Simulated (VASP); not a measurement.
# LaBi: structure and properties in VASP, part 2 of 2

What structure and properties does LDA give LaBi, and how near are they to the measured ones? The start is a cell from a database of measured crystal structures.

VASP 6.6.1, plane waves and PAW; the level of theory is named at each step.

Still holding for the runs below: The k-mesh is coarse for a metal.

So far. Step 7 (Bands along the symmetry lines (LDA + SOC)): At these settings, which differ from those of the relaxation, the cell is under a tension of 0.3 GPa. Step 8 (Zone-centre phonons (LDA)): The three acoustic modes lie within 0.6 cm⁻¹ of zero, and all others are real. By the characters of their eigenvectors the optical modes sort into (cm⁻¹) infrared active: T1u 114.

The database entry behind the starting cell differs from later determinations by our own check (about 0.2 % short), so it need not match the best structure at ambient conditions.

## 9. Volume scan with LDA, volume scale 0.94

An equation of state needs energies on both sides of the minimum, all on one mesh and cutoff.

Contents of INCAR:

```
SYSTEM = LaBi
PREC = Accurate
ENCUT = 400
EDIFF = 1E-06
NELM = 100
ISMEAR = 1
SIGMA = 0.2
LREAL = .FALSE.
ALGO = Normal
GGA = CA
NBANDS = 19
LASPH = .TRUE.
LORBIT = 11
LWAVE = .FALSE.
LCHARG = .FALSE.
KPAR = 2
ISIF = 2
```

Contents of POSCAR:

```
LaBi
1.0
    0.0000000000      3.1862964009      3.1862964009
    3.1862964009      0.0000000000      3.1862964009
    3.1862964009      3.1862964009      0.0000000000
La Bi
1 1
Direct
    0.0000000000      0.0000000000      0.0000000000
    0.5000000000      0.5000000000      0.5000000000
```

Contents of KPOINTS:

```
Automatic mesh
0
Gamma
5 5 5
0 0 0
```

The projector-augmented-wave data sets are La and Bi_d (LDA family, release 64).

The run is started by

```bash
> mpirun -np 2 vasp_std
```

The job ended after 3 s (2 MPI ranks of AMD EPYC 9R45, shared host; peak memory 0.25 GiB).

The scan keeps the cell's shape and the fractional positions fixed.

This step gave:

| Quantity | Value |
| --- | --- |
| SCF cycles | 11 |
| irreducible k-points | 10 |
| free energy (TOTEN) | -12.23 eV |
| energy at zero smearing | -12.23 eV |
| Fermi energy | 7.487 eV |
| pressure | 3.856 GPa |

The pressure here is 3.86 GPa.

## 10. Volume scan with LDA, volume scale 0.96

INCAR is that of step 9.

Contents of POSCAR:

```
LaBi
1.0
    0.0000000000      3.2087358473      3.2087358473
    3.2087358473      0.0000000000      3.2087358473
    3.2087358473      3.2087358473      0.0000000000
La Bi
1 1
Direct
    0.0000000000      0.0000000000      0.0000000000
    0.5000000000      0.5000000000      0.5000000000
```

KPOINTS is that of step 9.

The run is started by

```bash
> mpirun -np 2 vasp_std
```

Elapsed: 3 s, on 2 MPI ranks; peak memory 0.25 GiB.

Numbers from this step:

```
free energy (TOTEN)     : -12.25 eV
energy at zero smearing : -12.25 eV
Fermi energy            : 7.262 eV
pressure                : 2.426 GPa
```

The pressure falls from 3.86 to 2.43 GPa.

The run ends at a pressure of 2.43 GPa.

## 11. Volume scan with LDA, volume scale 0.98

INCAR is that of step 10.

Contents of POSCAR:

```
LaBi
1.0
    0.0000000000      3.2308657593      3.2308657593
    3.2308657593      0.0000000000      3.2308657593
    3.2308657593      3.2308657593      0.0000000000
La Bi
1 1
Direct
    0.0000000000      0.0000000000      0.0000000000
    0.5000000000      0.5000000000      0.5000000000
```

KPOINTS is that of step 10.

The run is started by

```bash
> mpirun -np 2 vasp_std
```

Wall time 3 s (2 MPI ranks); peak memory 0.25 GiB.

The pressure falls from 2.43 to 1.13 GPa.

The run ends at a pressure of 1.13 GPa.

## 12. Volume scan with LDA, volume scale 1

INCAR is that of step 11.

Contents of POSCAR:

```
LaBi
1.0
    0.0000000000      3.2526965956      3.2526965956
    3.2526965956      0.0000000000      3.2526965956
    3.2526965956      3.2526965956      0.0000000000
La Bi
1 1
Direct
    0.0000000000      0.0000000000      0.0000000000
    0.5000000000      0.5000000000      0.5000000000
```

KPOINTS is that of step 11.

The run is started by

```bash
> mpirun -np 2 vasp_std
```

Wall time 3.2 s (2 MPI ranks); peak memory 0.25 GiB.

The pressure falls from 1.13 to -0.03 GPa.

The run ends at a pressure of -0.03 GPa.

## 13. Volume scan with LDA, volume scale 1.02

INCAR is that of step 12.

Contents of POSCAR:

```
LaBi
1.0
    0.0000000000      3.2742382604      3.2742382604
    3.2742382604      0.0000000000      3.2742382604
    3.2742382604      3.2742382604      0.0000000000
La Bi
1 1
Direct
    0.0000000000      0.0000000000      0.0000000000
    0.5000000000      0.5000000000      0.5000000000
```

KPOINTS is that of step 12.

The run is started by

```bash
> mpirun -np 2 vasp_std
```

Elapsed: 3.2 s, on 2 MPI ranks; peak memory 0.25 GiB.

The pressure falls from -0.03 to -1.08 GPa.

The run ends at a pressure of -1.08 GPa.

## 14. Volume scan with LDA, volume scale 1.04

INCAR is that of step 13.

Contents of POSCAR:

```
LaBi
1.0
    0.0000000000      3.2955001436      3.2955001436
    3.2955001436      0.0000000000      3.2955001436
    3.2955001436      3.2955001436      0.0000000000
La Bi
1 1
Direct
    0.0000000000      0.0000000000      0.0000000000
    0.5000000000      0.5000000000      0.5000000000
```

KPOINTS is that of step 13.

The run is started by

```bash
> mpirun -np 2 vasp_std
```

It took 3.2 s on 2 MPI ranks; peak memory 0.26 GiB; 5.2 s of CPU time.

The pressure falls from -1.08 to -2.03 GPa.

The run ends at a pressure of -2.03 GPa.

## 15. Volume scan with LDA, volume scale 1.06

A prediction first. A parabola through the 6 pressures of evenly scaled cells so far, P = -0.03 -55.5 t +118 t² GPa with t = ln(V/V₁) and V₁ the volume at scale 1, gives -2.87 GPa at t = +0.0583.

INCAR is that of step 14.

Contents of POSCAR:

```
LaBi
1.0
    0.0000000000      3.3164911563      3.3164911563
    3.3164911563      0.0000000000      3.3164911563
    3.3164911563      3.3164911563      0.0000000000
La Bi
1 1
Direct
    0.0000000000      0.0000000000      0.0000000000
    0.5000000000      0.5000000000      0.5000000000
```

KPOINTS is that of step 14.

The run is started by

```bash
> mpirun -np 2 vasp_std
```

Run time: 3.4 s. Hardware: 2 MPI ranks; peak memory 0.26 GiB; 5.7 s of CPU time.

The pressure falls from -2.03 to -2.90 GPa. The parabola predicted -2.87 GPa, +0.03 GPa off.

## 16. Side by side

Times are for 2 MPI ranks of AMD EPYC 9R45, shared host. The series side by side:

| no. | volume scale | energy above the lowest point (meV/atom) | pressure (GPa) | time | memory (GiB) |
| --- | --- | --- | --- | --- | --- |
| 1 | 0.94 | 24.46 | 3.856 | 3 s | 0.25 |
| 2 | 0.96 | 10.71 | 2.426 | 3 s | 0.25 |
| 3 | 0.98 | 2.71 | 1.127 | 3 s | 0.25 |
| 4 | 1 | 0 | -0.02648 | 3.2 s | 0.25 |
| 5 | 1.02 | 2 | -1.081 | 3.2 s | 0.25 |
| 6 | 1.04 | 8.25 | -2.033 | 3.2 s | 0.26 |
| 7 | 1.06 | 18.37 | -2.899 | 3.4 s | 0.26 |

## 17. Fit for LDA

This step: Birch-Murnaghan fit, LDA; plane waves and PAW (VASP 6.6.1).

No new run; the numbers come from the runs before.

This step gave:

- pressure derivative of the bulk modulus: 4.104
- r.m.s. error of the fit: 1.11e-5 eV/atom
- minimum inside the sampled range: yes
- bulk modulus: 54.68 GPa
- equilibrium volume of the fit: 34.46 Å³/atom

Table of energy above the fitted minimum by volume:

| volume (Å³/atom) | energy above the fitted minimum (eV/atom) |
| --- | --- |
| 32.35 | 0.0245 |
| 33.04 | 0.0107 |
| 33.73 | 0.00272 |
| 34.41 | 1.1e-5 |
| 35.10 | 0.00201 |
| 35.79 | 0.00826 |
| 36.48 | 0.0184 |

The fitted volume lies +0.12 % from the relaxed one. At a finite cutoff and mesh the minimum of the energy and the zero of the stress don't quite coincide, and the relaxation stops at a threshold.

## 18. Summary of results

| Quantity | Value |
| --- | --- |
| relaxed volume | 34.41 Å³/atom |
| relaxed conventional cell a, b, c | 6.505, 6.505, 6.505 Å |
| space group after relaxing, within 0.02 Å | Fm-3m (No. 225) |
| band gap | none, a metal |
| DOS at the Fermi level | 0.158 states/eV/cell |
| band gap (LDA + SOC) | none, a metal |
| highest zone-centre mode | 114 cm⁻¹ |
| bulk modulus from the fit | 54.7 GPa |
| volume from the fit | 34.5 Å³/atom |

**Reading.** With LDA, LaBi relaxes to 34.41 Å³/atom in space group Fm-3m (held by the symmetry of the run), comes out as a metal and has a bulk modulus of 54.7 GPa. Against the listed cell the volume lies -2.7 %. Bands along the symmetry lines (LDA): Of the bands kept, 4 cross the Fermi level on this path. Bands along the symmetry lines (LDA + SOC): Of the bands kept, 6 cross the Fermi level on this path (spinor bands, one electron each). Zone-centre phonons (LDA): The highest mode in this list at Γ, 113.6 cm⁻¹, has its largest share on La (61 % of the kinetic energy). The k-sampling is coarse for a metal, so the Fermi level, pressures and the shape of the cell carry errors. Modes at Γ alone can't show that the crystal is stable at other wave vectors. No search among competing phases was made, and a listed structure need not be the one stable at ambient conditions. All values are for a static lattice at zero temperature.

Calculation against experiment:

| quantity | measured | Birch-Murnaghan fit, LDA |
| --- | --- | --- |
| bulk modulus (GPa) | 52 | 55 (+5.2 %) |

Measured values from arxiv:1607.03560 (2016).

**Verdict.** The bulk modulus is off by +5.2 %: fair agreement. The grades are ours: good and fair within 5 and 12 % for the bulk modulus. For bulk modulus the calculation has a static lattice, without zero-point motion or thermal expansion.

[Lines on the potential files, build, host, timing and source positions are cut from VASP's logs without a mark.]

[Logs are printed without paths, hosts, clocks, repeated set-up lines and the standing remarks that a program may print on its own settings, such as how far it seeks lower states.]

[Hosts, paths, dates, database ids (printed as entryN), source tags and the programs' standing remarks are cut or masked in the printed files.]

[A measured line is paired with the nearest computed mode of its activity, which favours agreement.]

[In band tables of VASP the shares of atoms and orbitals are scaled to a sum of 1 inside the atoms' spheres.]
